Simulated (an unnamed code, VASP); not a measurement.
## HfRu in two plane-wave programs

One calculation is typed for both programs; each brings its own data sets. How far apart do they land? The cell is taken from a series of runs on this material, whose earlier steps may have relaxed, scaled, displaced or heated it; both programs get it as it stands.

Method: plane waves, with VASP 6.6.1 beside it; PBEsol, in the unnamed code.

## 1. The structure

The structure is cubic, space group Pm-3m (No. 221). Conventional cell: a = 3.176 Å, b = 3.176 Å, c = 3.176 Å, α = 90.00°, β = 90.00°, γ = 90.00°. Nearest to Hf lie 8 Ru at 2.75 Å. Ru has 8 Hf at 2.75 Å nearest. Farther neighbours are not listed.

## 2. VASP: zone-centre phonons, PBEsol

Second derivatives magnify differences that forces hide, and they need a tight electronic threshold.

Lines of VASP's logs that name or quote its potential files are left out.

File INCAR:

```
SYSTEM = HfRu
PREC = Accurate
ENCUT = 500
EDIFF = 1E-08
NELM = 120
ISMEAR = 1
SIGMA = 0.2
LREAL = .FALSE.
ALGO = Normal
GGA = PS
NBANDS = 18
LASPH = .TRUE.
LORBIT = 11
LWAVE = .FALSE.
LCHARG = .FALSE.
ISIF = 2
IBRION = 8
GGA_COMPAT = .FALSE.
KPAR = 2
```

File POSCAR:

```
HfRu
1.0
    3.1761858577      0.0000000000      0.0000000000
    0.0000000000      3.1761858577      0.0000000000
    0.0000000000      0.0000000000      3.1761858577
Hf Ru
1 1
Direct
    0.0000000000      0.0000000000      0.0000000000
    0.5000000000      0.5000000000      0.5000000000
```

File KPOINTS:

```
Automatic mesh
0
Gamma
16 16 16
0 0 0
```

Potentials, in the order of the species: Hf_pv and Ru_pv (PBE family, release 64).

Command:

```console
$ mpirun -np 2 vasp_std
```

Numbers of over 12 decimals in the logs are rounded to 6 here.

The program printed:

```text
[banner, memory and clock lines left out]
running    2 mpi-ranks, on    1 nodes
 distrk:  each k-point on    1 cores,    2 groups
 distr:  one band on    1 cores,    1 groups

 POSCAR found type information on POSCAR HfRu
 POSCAR found :  2 types and       2 ions
|                                                                             |
|               ----> ADVICE to this user running VASP <----                  |
|                                                                             |
|     You enforced a specific xc type in the INCAR file but a different       |
|     [... a line on the potential file left out ...]
|     I HOPE YOU KNOW WHAT YOU ARE DOING!                                     |
|                                                                             |

 LDA part: xc-table for (Slater+PW92), standard interpolation
 POSCAR, INCAR and KPOINTS ok, starting setup
 FFT: planning ... GRIDC
 FFT: planning ... GRID_SOFT
 FFT: planning ... GRID
 WAVECAR not read
 entering main loop
       N       E                     dE             d eps       ncg     rms          rms(c)
DAV:   1     0.159329959769E+03    0.15933E+03   -0.14156E+04  5964   0.133E+03
DAV:   2    -0.192453022392E+02   -0.17858E+03   -0.17526E+03  6814   0.369E+02
DAV:   3    -0.231694931354E+02   -0.39242E+01   -0.38973E+01  6862   0.504E+01
DAV:   4    -0.232019963803E+02   -0.32503E-01   -0.32488E-01  6896   0.460E+00
DAV:   5    -0.232024864618E+02   -0.49008E-03   -0.49006E-03  6828   0.498E-01    0.691E+01
DAV:   6    -0.225318070583E+02    0.67068E+00   -0.30311E+00  6146   0.127E+01    0.339E+01
DAV:   7    -0.228901905390E+02   -0.35838E+00   -0.69635E+00  6326   0.132E+01    0.244E+01
DAV:   8    -0.222395721127E+02    0.65062E+00   -0.38848E+00  6266   0.115E+01    0.338E+00
DAV:   9    -0.222369037593E+02    0.26684E-02   -0.64243E-02  6270   0.209E+00    0.276E+00
DAV:  10    -0.222366513636E+02    0.25240E-03   -0.74061E-04  7258   0.202E-01    0.354E-01
DAV:  11    -0.222366444569E+02    0.69066E-05   -0.18981E-04  6434   0.863E-02    0.181E-01
DAV:  12    -0.222366358473E+02    0.86097E-05   -0.32567E-05  6452   0.401E-02    0.208E-02
DAV:  13    -0.222366358996E+02   -0.52355E-07   -0.19496E-06  7364   0.103E-02    0.176E-03
DAV:  14    -0.222366357013E+02    0.19836E-06   -0.86891E-08  7018   0.268E-03    0.665E-03
DAV:  15    -0.222366357777E+02   -0.76410E-07   -0.25518E-08  6196   0.136E-03    0.442E-04
DAV:  16    -0.222366357789E+02   -0.11846E-08   -0.58038E-10  3232   0.188E-04
   1 F= -.22236636E+02 E0= -.22236785E+02  d E =0.449013E-03
 Linear response reoptimize wavefunctions to high precision
DAV:   1    -0.222366357766E+02    0.22492E-08   -0.72606E-11  3340   0.665E-05
DAV:   2    -0.222366357766E+02    0.20009E-10   -0.12331E-11  3188   0.252E-05
 Linear response DOF=           2
 Linear response progress:
  Degree of freedom:   1/  2
       N       E                     dE             d eps       ncg     rms          rms(c)
RMM:   1    -0.216172288964E+00   -0.21617E+00    0.42571E+00 15989   0.109E+01
RMM:   2    -0.217728360863E+00   -0.15561E-02   -0.34197E-02 21792   0.107E+00    0.635E-01
RMM:   3    -0.217173653960E+00    0.55471E-03   -0.18332E-03 25120   0.175E-01    0.188E-01
RMM:   4    -0.216814677165E+00    0.35898E-03   -0.16202E-04 29690   0.586E-02    0.178E-01
RMM:   5    -0.216405336156E+00    0.40934E-03   -0.32339E-05 28419   0.396E-02    0.238E-02
RMM:   6    -0.216371842510E+00    0.33494E-04   -0.46636E-06 29147   0.133E-02    0.142E-02
RMM:   7    -0.216344106574E+00    0.27736E-04   -0.13551E-06 29483   0.491E-03    0.902E-03
RMM:   8    -0.216353047921E+00   -0.89413E-05   -0.14784E-05 27049   0.345E-03    0.253E-03
RMM:   9    -0.216352719600E+00    0.32832E-06   -0.85884E-06 32342   0.110E-03    0.146E-03
RMM:  10    -0.216353062174E+00   -0.34257E-06   -0.53951E-06 30400   0.363E-04    0.963E-05
RMM:  11    -0.216353240702E+00   -0.17853E-06   -0.31523E-06 31741   0.184E-04    0.882E-05
RMM:  12    -0.216353337075E+00   -0.96373E-07   -0.18685E-06 33211   0.103E-04    0.144E-05
RMM:  13    -0.216353380777E+00   -0.43702E-07   -0.10568E-06 32256   0.676E-05    0.276E-05
RMM:  14    -0.216353388133E+00   -0.73566E-08   -0.65325E-07 29727   0.504E-05    0.191E-05
RMM:  15    -0.216353397295E+00   -0.91616E-08   -0.37527E-07 26799   0.413E-05    0.512E-06
RMM:  16    -0.216353403994E+00   -0.66991E-08   -0.22886E-07 22574   0.363E-05    0.165E-06
RMM:  17    -0.216353404668E+00   -0.67431E-09   -0.13868E-07 19530   0.335E-05    0.102E-06
RMM:  18    -0.216353405085E+00   -0.41631E-09   -0.95364E-08 17656   0.319E-05    0.110E-06
 first order change of Fermi-energy  -0.79105E-03
 force on displaced ion       1 direction 1 :  -7.874   0.000   0.000
 Linear response progress:
  Degree of freedom:   2/  2
       N       E                     dE             d eps       ncg     rms          rms(c)
RMM:   1    -0.553536743927E+00   -0.55354E+00    0.36036E+00 15820   0.518E+01
RMM:   2    -0.662593167908E+00   -0.10906E+00   -0.13844E-01 21951   0.264E+00    0.369E-01
RMM:   3    -0.662335667367E+00    0.25750E-03   -0.27611E-03 24810   0.340E-01    0.212E-01
RMM:   4    -0.661794958903E+00    0.54071E-03   -0.45950E-04 24861   0.165E-01    0.391E-02
RMM:   5    -0.661724499171E+00    0.70460E-04   -0.46665E-05 26712   0.438E-02    0.246E-02
RMM:   6    -0.661702186116E+00    0.22313E-04   -0.94406E-06 25080   0.192E-02    0.131E-02
RMM:   7    -0.661687695274E+00    0.14491E-04   -0.33459E-06 25572   0.101E-02    0.161E-03
RMM:   8    -0.661689580165E+00   -0.18849E-05   -0.11236E-06 28728   0.386E-03    0.107E-03
RMM:   9    -0.661690332599E+00   -0.75243E-06   -0.85598E-07 27611   0.131E-03    0.278E-04
RMM:  10    -0.661691008270E+00   -0.67567E-06   -0.42366E-07 29094   0.646E-04    0.120E-04
RMM:  11    -0.661691553553E+00   -0.54528E-06   -0.36088E-07 28444   0.385E-04    0.526E-05
RMM:  12    -0.661691530440E+00    0.23113E-07   -0.20299E-07 28390   0.235E-04    0.331E-05
RMM:  13    -0.661691580057E+00   -0.49617E-07   -0.10838E-07 28566   0.159E-04    0.655E-06
RMM:  14    -0.661691543091E+00    0.36966E-07   -0.53364E-08 27616   0.109E-04    0.680E-06
RMM:  15    -0.661691545095E+00   -0.20034E-08   -0.41832E-08 24702   0.818E-05    0.400E-06
 first order change of Fermi-energy   0.11966E-02
 force on displaced ion       2 direction 1 :  -7.875   0.000   0.000
 Linear response finished
```

OUTCAR, selected parts (step 2):

```text
ion  position               nearest neighbor table
   1  0.000  0.000  0.000-   2 2.75   2 2.75   2 2.75   2 2.75   2 2.75   2 2.75   2 2.75   2 2.75

  LATTYP: Found a simple cubic cell.
 ALAT       =     3.1761858577

 Subroutine GETGRP returns: Found 48 space group operations
 (whereof 48 operations were pure point group operations)

The static configuration has the point symmetry O_h .

 Found    165 irreducible k-points:

   k-points           NKPTS =    165   k-points in BZ     NKDIM =    165   number of bands    NBANDS=     18

   dimension x,y,z NGX =    24 NGY =   24 NGZ =   24
   dimension x,y,z NGXF=    48 NGYF=   48 NGZF=   48

   ENCUT  =  500.0 eV  36.75 Ry    6.06 a.u.   5.79  5.79  5.79*2*pi/ulx,y,z

   NELECT =      24.0000    total number of electrons

 k-points in reciprocal lattice and weights: Automatic mesh
   0.00000000  0.00000000  0.00000000       0.000
   0.06250000  0.00000000  0.00000000       0.001
   0.12500000  0.00000000  0.00000000       0.001
   0.18750000  0.00000000  0.00000000       0.001
   0.25000000  0.00000000  0.00000000       0.001
   0.31250000  0.00000000  0.00000000       0.001
   0.37500000  0.00000000  0.00000000       0.001
   0.43750000  0.00000000  0.00000000       0.001
   0.50000000  0.00000000  0.00000000       0.001
[...]
0.50000000  0.50000000  0.43750000       0.001
   0.50000000  0.50000000  0.50000000       0.000

 average (electrostatic) potential at core
       1 -32.7437       2 -70.4932

  Total        1.1402544      1.1402544      1.1402544     -0.0000000      0.0000000      0.0000000
  in kB       57.0157188     57.0157188     57.0157188     -0.0000000      0.0000000      0.0000000
  external PRESSURE =      57.0157188 kB  Pullay stress =       0.0000000 kB

  energy-cutoff  :      500.00
  volume of cell :       32.04
      direct lattice vectors                 reciprocal lattice vectors
     3.176185858  0.000000000  0.000000000     0.314843037  0.000000000  0.000000000
     0.000000000  3.176185858  0.000000000     0.000000000  0.314843037  0.000000000
     0.000000000  0.000000000  3.176185858     0.000000000  0.000000000  0.314843037

 POSITION                                       TOTAL-FORCE (eV/Angst)
 -----------------------------------------------------------------------------------
      0.00000      0.00000      0.00000         0.000000      0.000000      0.000000
      1.58809      1.58809      1.58809         0.000000      0.000000      0.000000
 -----------------------------------------------------------------------------------
    total drift:                                0.000000     -0.000000     -0.000000

 Eigenvectors and eigenvalues of the dynamical matrix
 ----------------------------------------------------

   1 f  =    5.461111 THz    34.313174 2PiTHz  182.163066 cm-1    22.585331 meV
             X         Y         Z           dx          dy          dz
      0.000000  0.000000  0.000000     0.000000    0.601245    0.000000
      1.588093  1.588093  1.588093    -0.000000   -0.799065    0.000000

   2 f  =    5.461111 THz    34.313174 2PiTHz  182.163066 cm-1    22.585331 meV
             X         Y         Z           dx          dy          dz
      0.000000  0.000000  0.000000    -0.000000   -0.000000   -0.601245
      1.588093  1.588093  1.588093    -0.000000    0.000000    0.799065

   3 f  =    5.461111 THz    34.313174 2PiTHz  182.163066 cm-1    22.585331 meV
             X         Y         Z           dx          dy          dz
      0.000000  0.000000  0.000000    -0.601245    0.000000   -0.000000
      1.588093  1.588093  1.588093     0.799065   -0.000000   -0.000000

   4 f/i=    0.000208 THz     0.001307 2PiTHz    0.006940 cm-1     0.000860 meV
             X         Y         Z           dx          dy          dz
      0.000000  0.000000  0.000000     0.026171   -0.787358    0.133740
      1.588093  1.588093  1.588093     0.019692   -0.592437    0.100631

   5 f/i=    0.000208 THz     0.001307 2PiTHz    0.006940 cm-1     0.000860 meV
             X         Y         Z           dx          dy          dz
      0.000000  0.000000  0.000000    -0.006448    0.133599    0.787791
      1.588093  1.588093  1.588093    -0.004851    0.100525    0.592762

   6 f/i=    0.000208 THz     0.001307 2PiTHz    0.006940 cm-1     0.000860 meV
             X         Y         Z           dx          dy          dz
      0.000000  0.000000  0.000000     0.798610    0.026881    0.001978
      1.588093  1.588093  1.588093     0.600903    0.020226    0.001488

 ELASTIC MODULI CONTR FROM IONIC RELAXATION (kBar)
 Direction    XX          YY          ZZ          XY          YZ          ZX
 --------------------------------------------------------------------------------
 XX           0.0000      0.0000      0.0000      0.0000      0.0000      0.0000
 YY           0.0000      0.0000      0.0000      0.0000      0.0000      0.0000
 ZZ           0.0000      0.0000      0.0000      0.0000      0.0000      0.0000
 XY           0.0000      0.0000      0.0000      0.0000      0.0000      0.0000
 YZ           0.0000      0.0000      0.0000      0.0000      0.0000      0.0000
 ZX           0.0000      0.0000      0.0000      0.0000      0.0000      0.0000
 --------------------------------------------------------------------------------
```

(Continued in part 2 of 2.)

[Lines on the potential files, build, host, timing and source positions are cut from VASP's logs without a mark.]

[Logs are printed without paths, hosts, clocks, repeated set-up lines and the standing remarks that a program may print on its own settings, such as how far it seeks lower states.]

[Hosts, paths, dates, database ids (printed as entryN), source tags and the programs' standing remarks are cut or masked in the printed files.]

[VASP runs that did not converge can be left out without a line of their own.]
